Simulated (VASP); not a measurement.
## ZrS2: energy above the fitted minimum against volume, fitted and tested on a withheld row

System: ZrS2, 1 Zr and 2 S in the cell, space group P-3m1. From the study “ZrS2 with r2SCAN: from relaxation to properties”.

Method: Birch-Murnaghan fit, r2SCAN; plane waves and PAW (VASP 6.6.1). Semilocal functionals usually underestimate gaps. Spin-orbit coupling is left out; it would split some degenerate bands. The bonds form layers, and without a dispersion term the spacing between them, and what depends on it, is unreliable. No search among competing phases was made, and a listed structure need not be the one stable at ambient conditions. All values are for a static lattice at zero temperature.

Computed values, one withheld:

```csv
volume (Å³/atom),energy above the fitted minimum (eV/atom)
22.43,0.02851
22.907,?
23.384,0.00310
23.862,0.00000
24.339,0.00250
24.816,0.01005
25.293,0.02218
```

What energy above the fitted minimum should the row at volume = 22.907 Å³/atom hold? Fit a suitable law to the other rows.

**Law.** Energy against volume follows the Birch–Murnaghan form, which is a polynomial in the Eulerian strain: third order, a cubic in t = (V/23.862)^(−2/3) − 1. In symbols, E = c0 + c1 t + c2 t² + c3 t³, with energy above the fitted minimum in eV/atom.

**Fit.** Least squares on 6 rows gives c0 = -7.2601e-7, c1 = 0.0151006, c2 = 15.6998 and c3 = 0.261514.

```
volume (Å³/atom)          t  computed        fit  computed − fit
           22.43   0.042122   0.02851   0.028510        0.000000
          23.384   0.013582   0.00310   0.003101       -0.000001
          23.862          0   0.00000  -0.000001        0.000001
          24.339  -0.013109   0.00250   0.002498        0.000002
          24.816  -0.025796   0.01005   0.010052       -0.000002
          25.293  -0.038083   0.02218   0.022179        0.000001
```

The slope vanishes at t = -4.81e-4, so the minimum lies at V = 23.862 × (1 + t)^(−3/2) = 23.88 Å³/atom. There B = V d²E/dV² = (4/9)(1 + t)² (d²E/dt²) / V = 93.5 GPa.

**Prediction.** At volume = 22.907 Å³/atom, t = 0.027604, so the law predicts 0.012384 eV/atom. The computed value is 0.01238 eV/atom, within one unit of its last digit of the prediction. The row lies between fitted rows, so this is an interpolation. The miss is of the size of the rounding of the printed values.

Wall times in the study that this comes from, which may hold more runs than are used here (VASP, r2SCAN, ZrS2, 3 atoms, cutoff 400 eV), all on 2 MPI ranks of AMD EPYC 7R43 (Zen 3), shared host:

| run | k-mesh | runs | wall time |
| --- | --- | --- | --- |
| cell relaxation | 6×6×3 | 1 | 4.1 min |
| SCF | 6×6×3 | 8 | 39 to 51 s each |
| SCF and bands | 6×6×3 | 1 | 3.5 min |
| SCF and DOS | 9×9×5 | 1 | 2 min |
| finite displacements | 14×14×7 | 1 | 58 min |

[Lines on the potential files, build, host, timing and source positions are cut from VASP's logs without a mark.]

[Logs are printed without paths, hosts, clocks, repeated set-up lines and the standing remarks that a program may print on its own settings, such as how far it seeks lower states.]

[Hosts, paths, dates, database ids (printed as entryN), source tags and the programs' standing remarks are cut or masked in the printed files.]

[A measured line is paired with the nearest computed mode of its activity, which favours agreement.]

[In band tables of VASP the shares of atoms and orbitals are scaled to a sum of 1 inside the atoms' spheres.]
